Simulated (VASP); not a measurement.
# YSb (Fmmm) in VASP: a series of runs

Runs on YSb. Level: PBEsol. Tasks: single point.

Everything below comes from runs of VASP 6.6.1. Logs are shortened: lines on timing, memory, paths and dates and some standing lists are left out, and cuts for length are marked.

### 1 The cell of the first run

It takes space group Fmmm (No. 69, orthorhombic). The conventional cell has a = 5.261 Å, b = 6.190 Å, c = 7.119 Å, α = 90.00°, β = 90.00°, γ = 90.00°. Y (site symmetry mmm) has 6 Sb at 2.63 to 3.56 Å within 3.6 Å. Sb (site symmetry mmm) has 6 Y at 2.63 to 3.56 Å within 3.6 Å.

### 2 Single point, PBEsol (strain -0.1500 x Voigt [1, -1, 0, 0, 0, 0])

INCAR

```
  PREC = Accurate
  ENCUT = 520
  EDIFF = 1E-6
  ISMEAR = 0
  SIGMA = 0.15
  LREAL = False
  LASPH = True
  NELM = 60
  ALGO = Normal
  ISIF = 2
  LWAVE = False
  LCHARG = False
  GGA = PS
  NBANDS = 15
```

KPOINTS

```
Automatic mesh
0
Gamma
  14 14 14
```

POSCAR

```
YSb
1.0
    0.0000000000      3.5592500000      3.0950000000
    2.6307500000      0.0000000000      3.0950000000
    2.6307500000      3.5592500000      0.0000000000
Y Sb
1 1
Direct
    0.5000000000      0.5000000000      0.5000000000
    0.0000000000      0.0000000000      0.0000000000
```

Potentials or basis: VASP PAW PBE potentials, release 64 (Y_sv, Sb).

The run is started by

```sh
$ cat potpaw_PBE.64/Y_sv/POTCAR potpaw_PBE.64/Sb/POTCAR > POTCAR
$ mpirun -np 1 vasp_std > vasp.out
```

OUTCAR:

```text
PREC = Accurate
   ENCUT = 520
   EDIFF = 1E-6
   ISMEAR = 0
   LREAL = False
   LASPH = True
   NELM = 60
   ISIF = 2
   GGA = PS

 ion  position               nearest neighbor table
   1  0.500  0.500  0.500-   2 2.63   2 2.63   2 3.10   2 3.10   2 3.56   2 3.56
   2  0.000  0.000  0.000-   1 2.63   1 2.63   1 3.10   1 3.10   1 3.56   1 3.56

  LATTYP: Found a face centered orthorhombic cell.
 ALAT       =     5.2615000000
 B/A-ratio  =     1.1764705882
 C/A-ratio  =     1.3529411765

  Lattice vectors:

 A1 = (   0.0000000000,   3.5592500000,  -3.0950000000)
 A2 = (   2.6307500000,   3.5592500000,   0.0000000000)
 A3 = (   2.6307500000,   0.0000000000,  -3.0950000000)

Analysis of symmetry for initial positions (statically):
=====================================================================
 Subroutine PRICEL returns:
 Original cell was already a primitive cell.

 Routine SETGRP: Setting up the symmetry group for a
 face centered orthorhombic supercell.

 Subroutine GETGRP returns: Found  8 space group operations
 (whereof  8 operations were pure point group operations)
 out of a pool of  8 trial point group operations.

The static configuration has the point symmetry D_2h.

Analysis of symmetry for dynamics (positions and initial velocities):
=====================================================================
 Subroutine PRICEL returns:
 Original cell was already a primitive cell.

 Routine SETGRP: Setting up the symmetry group for a
 face centered orthorhombic supercell.

 Subroutine GETGRP returns: Found  8 space group operations
 (whereof  8 operations were pure point group operations)
 out of a pool of  8 trial point group operations.

The dynamic configuration has the point symmetry D_2h.

 Subroutine INISYM returns: Found  8 space group operations
 (whereof  8 operations are pure point group operations),
 and found     1 'primitive' translations

----------------------------------------------------------------------------------------

                                     Primitive cell

  volume of cell :      57.9600

  direct lattice vectors                    reciprocal lattice vectors
     0.000000000  3.559250000  3.095000000    -0.190059869  0.140479034  0.161550889
     2.630750000  0.000000000  3.095000000     0.190059869 -0.140479034  0.161550889
     2.630750000  3.559250000  0.000000000     0.190059869  0.140479034 -0.161550889

  length of vectors
[... 92 lines left out ...]
   PSTRESS=    0.0 pullay stress
   NELECT =      16.0000    total number of electrons
   NUPDOWN=      -1.0000    fix difference up-down
   EMIN   =  10.00;   EMAX   =-10.00  energy-range for DOS
   EFERMI =   0.00;   METHOD = LEGACY
   ISMEAR =     0;   SIGMA  =   0.15  broadening in eV -4-tet -1-fermi 0-gaus
   EFERMI_NEDOS =   21; number of points for ismear=-14 and -15
   IALGO  =     38    algorithm
   IMIX   =      4    mixing-type and parameters
     AMIX     =   0.40;   BMIX     =  1.00
     AMIX_MAG =   1.60;   BMIX_MAG =  1.00
  volume/ion in A,a.u.               =      28.98       195.57
  Fermi-wavevector in a.u.,A,eV,Ry     =   1.065954  2.014362 15.459736  1.136259
  Thomas-Fermi vector in A             =   2.201523
   LORBIT       =      0    0 simple, 1 ext, 2 COOP (PROOUT), +10 PAW based schemes
   GGA     = PS    functional components
   LHFCALC =     F    Hartree Fock is set to
   AEXX    =    0.0000 exact exchange contribution
   IVDW    =     0    specifies the selected vdW correction
   LEPSILON=     F    determine dielectric tensor
   LRPA    =     F    only Hartree local field effects (RPA)
 non-spin polarized calculation
 Gauss-broadening in eV      SIGMA  =   0.15
  energy-cutoff  :      520.00
  volume of cell :       57.96
 maximum number of plane-waves:      1580
   NGX = 17   NGY = 15   NGZ = 17

 number of electron      16.0000000 magnetization

 Free energy of the ion-electron system (eV)
  ---------------------------------------------------
  ext. energy  EPLUGINS =         0.00000000
  ---------------------------------------------------
  free energy    TOTEN  =       -12.42940309 eV

  energy without entropy =      -12.42540912  energy(sigma->0) =      -12.42740611

 E-fermi :   5.3175     XC(G=0):  -9.7847

 val. band max:        5.3174703838   @ k =  -0.4286   0.5000   0.0714
 cond. band min:       5.3315077181   @ k =   0.2857   0.2857   0.0000
 fundamental gap:      0.0140373343
 Fermi energy:         5.3175328759

 k-point     1 :       0.0000    0.0000    0.0000
  band No.  band energies     occupation
      1     -37.3019      2.00000
      2     -17.4758      2.00000
      3     -17.4054      2.00000
      4     -17.2717      2.00000
      5      -4.9587      2.00000
      6       5.4283      0.29624
      7       5.5186      0.05805
      8       5.5906      0.01005
      9       5.9474      0.00000
     10       6.3492      0.00000
     11       6.6905      0.00000
     12       6.8355      0.00000
     13       7.4003      0.00000
     14      11.4778      0.00000
[... 401 lines left out ...]
      2     -17.5176      2.00000
      3     -17.4089      2.00000
      4     -17.3194      2.00000
      5      -4.2465      2.00000
      6       2.5828      2.00000
      7       4.0405      2.00000
      8       4.5096      2.00000
      9       6.1801      0.00000
     10       6.9492      0.00000
     11       7.6377      0.00000
     12       8.6856      0.00000
     13      10.9564      0.00000
     14      11.3690      0.00000
     15      12.7258      0.00000

 [... further k-points ...]

------------------------ aborting loop because EDIFF is reached ----------------------------------------

  FORCE on cell =-STRESS in cart. coord.  units (eV):
  Direction    XX          YY          ZZ          XY          YZ          ZX
  --------------------------------------------------------------------------------------
  -------------------------------------------------------------------------------------
  Total       16.2010993     -3.6276376     -1.0773761      0.0000000      0.0000000      0.0000000
  in kB      447.8435719   -100.2780211    -29.7816817      0.0000000      0.0000000      0.0000000
  external PRESSURE =     105.9279564 kB  Pullay stress =       0.0000000 kB

 VOLUME and BASIS-vectors are now :
 -----------------------------------------------------------------------------
  energy-cutoff  :      520.00
  volume of cell :       57.96
      direct lattice vectors                 reciprocal lattice vectors
     0.000000000  3.559250000  3.095000000    -0.190059869  0.140479034  0.161550889
     2.630750000  0.000000000  3.095000000     0.190059869 -0.140479034  0.161550889
     2.630750000  3.559250000  0.000000000     0.190059869  0.140479034 -0.161550889

 POSITION                                       TOTAL-FORCE (eV/Angst)
 -----------------------------------------------------------------------------------
      2.63075      3.55925      3.09500         0.000000     -0.000000      0.000000
      0.00000      0.00000      0.00000         0.000000      0.000000      0.000000
 -----------------------------------------------------------------------------------
    total drift:                                0.000000      0.000000      0.000000

  FREE ENERGIE OF THE ION-ELECTRON SYSTEM (eV)
  ---------------------------------------------------
  free  energy   TOTEN  =       -12.4294030922 eV

  energy  without entropy=      -12.4254091241  energy(sigma->0) =      -12.42740611
```

OSZICAR:

```text
N       E                     dE             d eps       ncg     rms          rms(c)
DAV:   1     0.562576239566E+02    0.56258E+02   -0.69272E+03 12888   0.926E+02
DAV:   2    -0.890246747257E+01   -0.65160E+02   -0.60887E+02 17238   0.208E+02
DAV:   3    -0.131316431714E+02   -0.42292E+01   -0.41744E+01 22070   0.373E+01
DAV:   4    -0.132344559346E+02   -0.10281E+00   -0.10277E+00 15710   0.553E+00
DAV:   5    -0.132366766202E+02   -0.22207E-02   -0.22206E-02 18168   0.710E-01    0.360E+01
DAV:   6    -0.125302818867E+02    0.70639E+00   -0.76575E-01 14072   0.539E+00    0.228E+01
DAV:   7    -0.124562798017E+02    0.74002E-01   -0.64381E-01 17599   0.491E+00    0.265E+00
DAV:   8    -0.124303284981E+02    0.25951E-01   -0.14049E-01 13687   0.245E+00    0.687E-01
DAV:   9    -0.124295441327E+02    0.78437E-03   -0.84660E-03 14009   0.681E-01    0.495E-01
DAV:  10    -0.124294001612E+02    0.14397E-03   -0.50557E-04 17609   0.178E-01    0.244E-01
DAV:  11    -0.124294055109E+02   -0.53497E-05   -0.10657E-04 14235   0.841E-02    0.115E-01
DAV:  12    -0.124294034829E+02    0.20280E-05   -0.64670E-06 15310   0.211E-02    0.205E-02
DAV:  13    -0.124294030922E+02    0.39077E-06   -0.40482E-07 10630   0.436E-03
   1 F= -.12429403E+02 E0= -.12427406E+02  d E =-.399397E-02
```

Wall time 2.7 min (1 thread of AMD EPYC 9R45 (Zen 5), shared host); peak memory 0.53 GiB.

What came out:

```yaml
Free_energy: -12.4294 eV
Pressure: 10.6 GPa
Band_gap_on_the_k_mesh: zero (bands 8 and 9 overlap by 1.25 eV)
```

Stress tensor (GPa, compression positive):
```
 44.78   0.00   0.00
  0.00 -10.03   0.00
  0.00   0.00  -2.98
```

Levels at points of the mesh, in eV from the Fermi level:
| k point | band 4 | band 5 | band 6 | band 7 | band 8 | band 9 | band 10 | band 11 | band 12 | band 13 |
| --- | --- | --- | --- | --- | --- | --- | --- | --- | --- | --- |
| (0.00, 0.00, 0.00) | -22.59 | -10.28 | 0.11 | 0.20 | 0.27 | 0.63 | 1.03 | 1.37 | 1.52 | 2.08 |
| (0.50, 0.00, 0.00) | -22.62 | -8.41 | -4.49 | -2.41 | -2.17 | 2.56 | 2.78 | 3.06 | 3.47 | 5.25 |
| (0.50, 0.50, 0.00) | -22.72 | -9.15 | -3.16 | -0.48 | -0.44 | -0.42 | 1.48 | 2.61 | 3.69 | 3.83 |
| (0.50, 0.00, 0.50) | -22.60 | -9.51 | -3.57 | -0.62 | -0.03 | 0.34 | 1.86 | 3.16 | 3.34 | 3.40 |
| (0.00, 0.50, 0.50) | -22.71 | -8.97 | -1.85 | -1.82 | -1.38 | -0.70 | 2.55 | 2.59 | 3.46 | 3.69 |

Caveat: the cell differs from its parent crystal (strain -0.1500 x Voigt [1, -1, 0, 0, 0, 0]); the stress differs along the axes, from -10 to 45 GPa; the PAW data sets were made with another functional, which shifts forces and pressure a little; spin-orbit coupling is left out, which moves the levels of the heavy elements.

### 3 Single point, PBEsol (strain +0.1312 x Voigt [1, -1, 0, 0, 0, 0])

INCAR

```
SYSTEM = YSb
ALGO     = Normal         ! electronic algorithm
EDIFF    = 1E-7           ! SCF threshold, eV
ENCUT    = 520            ! plane-wave cutoff, eV
GGA      = PS             ! functional
ISIF     = 2              ! what is computed and relaxed
ISMEAR   = 0              ! smearing method
LASPH    = .True.         ! aspherical terms in the spheres
LCHARG   = .False.        ! write CHGCAR
LREAL    = .False.        ! projectors in reciprocal space
LWAVE    = .False.        ! write WAVECAR
NBANDS   = 15             ! bands
NELM     = 100            ! most SCF steps
PREC     = Accurate       ! precision mode
SIGMA    = 0.15           ! smearing width, eV
```

KPOINTS

```
k-points
0
Gamma
  14 14 14
  0 0 0
```

POSCAR

```
YSb
1.0
    0.0000000000      2.6889360000      3.0950000000
    3.5010640000      0.0000000000      3.0950000000
    3.5010640000      2.6889360000      0.0000000000
Y Sb
1 1
Direct
    0.5000000000      0.5000000000      0.5000000000
    0.0000000000      0.0000000000      0.0000000000
```

Potentials or basis: VASP PAW PBE potentials, release 64 (Y_sv, Sb).

The run is started by

```sh
$ cat potpaw_PBE.64/Y_sv/POTCAR potpaw_PBE.64/Sb/POTCAR > POTCAR
$ mpirun -np 1 vasp_std > vasp.out
```

Run time: 3.8 min. Hardware: 1 thread of AMD EPYC 9R45 (Zen 5), shared host; peak memory 0.53 GiB.

Results (log left out):

| Item | Value |
| --- | --- |
| Free energy | -12.8027 eV |
| Pressure | 7.4 GPa |
| Band gap on the k mesh | zero (bands 8 and 9 overlap by 1.21 eV) |

Stress tensor (GPa, compression positive):
```
-9.67  0.00  0.00
 0.00 34.67  0.00
 0.00  0.00 -2.69
```

Levels at points of the mesh, in eV from the Fermi level:
| k point | band 5 | band 6 | band 7 | band 8 | band 9 | band 10 | band 11 | band 12 |
| --- | --- | --- | --- | --- | --- | --- | --- | --- |
| (0.00, 0.00, 0.00) | -10.18 | 0.23 | 0.32 | 0.49 | 0.66 | 1.05 | 1.22 | 1.60 |
| (0.50, 0.00, 0.00) | -8.41 | -4.42 | -2.27 | -2.07 | 2.61 | 2.88 | 3.10 | 3.41 |
| (0.50, 0.50, 0.00) | -9.04 | -3.09 | -0.59 | -0.45 | -0.44 | 1.63 | 2.76 | 3.59 |
| (0.50, 0.00, 0.50) | -8.87 | -2.04 | -1.67 | -1.30 | -0.65 | 2.55 | 2.73 | 3.33 |
| (0.00, 0.50, 0.50) | -9.35 | -3.48 | -0.58 | -0.08 | 0.14 | 1.98 | 3.29 | 3.35 |

Caveat: the cell differs from its parent crystal (strain +0.1312 x Voigt [1, -1, 0, 0, 0, 0]); the stress differs along the axes, from -10 to 35 GPa; the PAW data sets were made with another functional, which shifts forces and pressure a little; spin-orbit coupling is left out, which moves the levels of the heavy elements.

### 4 Single point, PBEsol (strain +0.1125 x Voigt [1, -1, 0, 0, 0, 0])

INCAR

```
  PREC = Accurate
  ENCUT = 520
  EDIFF = 1E-6
  ISMEAR = 0
  SIGMA = 0.15
  LREAL = False
  LASPH = True
  NELM = 80
  ALGO = Normal
  ISIF = 2
  LWAVE = False
  LCHARG = True
  GGA = PS
  LELF = True
  LVHAR = True
  NBANDS = 15
```

KPOINTS

```
regular mesh
0
Gamma
  14 14 14
```

POSCAR

```
YSb
1.0
    0.0000000000      2.7468125000      3.0950000000
    3.4431875000      0.0000000000      3.0950000000
    3.4431875000      2.7468125000      0.0000000000
Y Sb
1 1
Direct
    0.5000000000      0.5000000000      0.5000000000
    0.0000000000      0.0000000000      0.0000000000
```

Potentials or basis: VASP PAW PBE potentials, release 64 (Y_sv, Sb).

The run is started by

```sh
$ cat potpaw_PBE.64/Y_sv/POTCAR potpaw_PBE.64/Sb/POTCAR > POTCAR
$ mpirun -np 1 vasp_std > vasp.out
```

OUTCAR:

```text
PREC = Accurate
   ENCUT = 520
   EDIFF = 1E-6
   ISMEAR = 0
   LREAL = False
   LASPH = True
   NELM = 80
   ISIF = 2
   GGA = PS

 ion  position               nearest neighbor table
   1  0.500  0.500  0.500-   2 2.75   2 2.75   2 3.10   2 3.10   2 3.44   2 3.44
   2  0.000  0.000  0.000-   1 2.75   1 2.75   1 3.10   1 3.10   1 3.44   1 3.44

  LATTYP: Found a face centered orthorhombic cell.
 ALAT       =     5.4936250000
 B/A-ratio  =     1.1267605634
 C/A-ratio  =     1.2535211268

[... 621 lines left out ...]
------------------------ aborting loop because EDIFF is reached ----------------------------------------

  FORCE on cell =-STRESS in cart. coord.  units (eV):
  Direction    XX          YY          ZZ          XY          YZ          ZX
  --------------------------------------------------------------------------------------
  -------------------------------------------------------------------------------------
  Total       -3.3764760      9.5440876     -0.8976597      0.0000000     -0.0000000      0.0000000
  in kB      -92.4046684    261.1948817    -24.5664244      0.0000000     -0.0000000      0.0000000
  external PRESSURE =      48.0745963 kB  Pullay stress =       0.0000000 kB

 VOLUME and BASIS-vectors are now :
 -----------------------------------------------------------------------------
  energy-cutoff  :      520.00
  volume of cell :       58.54
      direct lattice vectors                 reciprocal lattice vectors
     0.000000000  2.746812500  3.095000000    -0.145214282  0.182029170  0.161550889
     3.443187500  0.000000000  3.095000000     0.145214282 -0.182029170  0.161550889
     3.443187500  2.746812500  0.000000000     0.145214282  0.182029170 -0.161550889

 POSITION                                       TOTAL-FORCE (eV/Angst)
 -----------------------------------------------------------------------------------
      3.44319      2.74681      3.09500         0.000000     -0.000000      0.000000
      0.00000      0.00000      0.00000         0.000000      0.000000     -0.000000
 -----------------------------------------------------------------------------------
    total drift:                                0.000000     -0.000000      0.000000

  FREE ENERGIE OF THE ION-ELECTRON SYSTEM (eV)
  ---------------------------------------------------
  free  energy   TOTEN  =       -13.0953148436 eV

  energy  without entropy=      -13.0916485430  energy(sigma->0) =      -13.09348169
```

It took 2.9 min on 1 thread of AMD EPYC 9R45 (Zen 5), shared host; peak memory 0.54 GiB.

Results:

| Property | Result |
| --- | --- |
| Free energy | -13.0953 eV |
| Pressure | 4.8 GPa |
| Band gap on the k mesh | zero (bands 8 and 9 overlap by 1.29 eV) |

Caveat: the cell differs from its parent crystal (strain +0.1125 x Voigt [1, -1, 0, 0, 0, 0]); the stress differs along the axes, from -9 to 26 GPa; the PAW data sets were made with another functional, which shifts forces and pressure a little; spin-orbit coupling is left out, which moves the levels of the heavy elements.

(Part 1 of 2 ends here.)
